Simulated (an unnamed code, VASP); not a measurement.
## RbIO3 in VASP and in the unnamed code

```
Rb I O
1.0
     3.23554    1.86804    2.70077
    -3.23554    1.86804    2.70077
     0.00000   -3.73609    2.70077
Rb I O
1 1 3
Direct
  0.51564 0.51564 0.51564
  0.00105 0.00105 0.00105
  0.03653 0.60194 0.03653
  0.03653 0.03653 0.60194
  0.60194 0.03653 0.03653
```

Change from the starting cell: strain +0.015 along x and y, +0.030 along z, atoms carried along.

Alike in both runs: task single point; functional LDA; k mesh 6 × 6 × 6; occupations gaussian, width 0.05 eV; no spin polarisation.

```csv
,VASP,unnamed code
version,VASP 6.6.1,unnamed code
potentials or method,"VASP PAW LDA potentials, release 64 (Rb_sv, I, O)","scalar-relativistic, plane waves, PAW"
plane-wave cutoff (eV),520,420
valence electrons in the cell,34,44
```

|  | VASP | unnamed code | unnamed code less VASP |
| --- | --- | --- | --- |
| gap on the k mesh at the Fermi level (eV) | 2.66 | 2.69 | +0.027 |
| least direct gap on the mesh (eV) | 2.66 | 2.69 | +0.027 |
| pressure (GPa) | -6.5 | -6.2 | +0.32 |
| largest component of the traceless stress (GPa) | 0.39 | 0.27 | -0.118 |
| rms of the force components (eV/Å) | 0.465 | 0.436 | -0.0297 |

Atom by atom the forces differ by 0.034 eV/Å (rms over components). The two sets of potentials don't hold the same shells in valence.

Caveats: spin-orbit coupling is left out, which moves the levels of the heavy elements; forces of over 1 eV/Å show positions far from the minimum, so gaps and moduli don't describe the material at rest. A k mesh can miss the band edges.
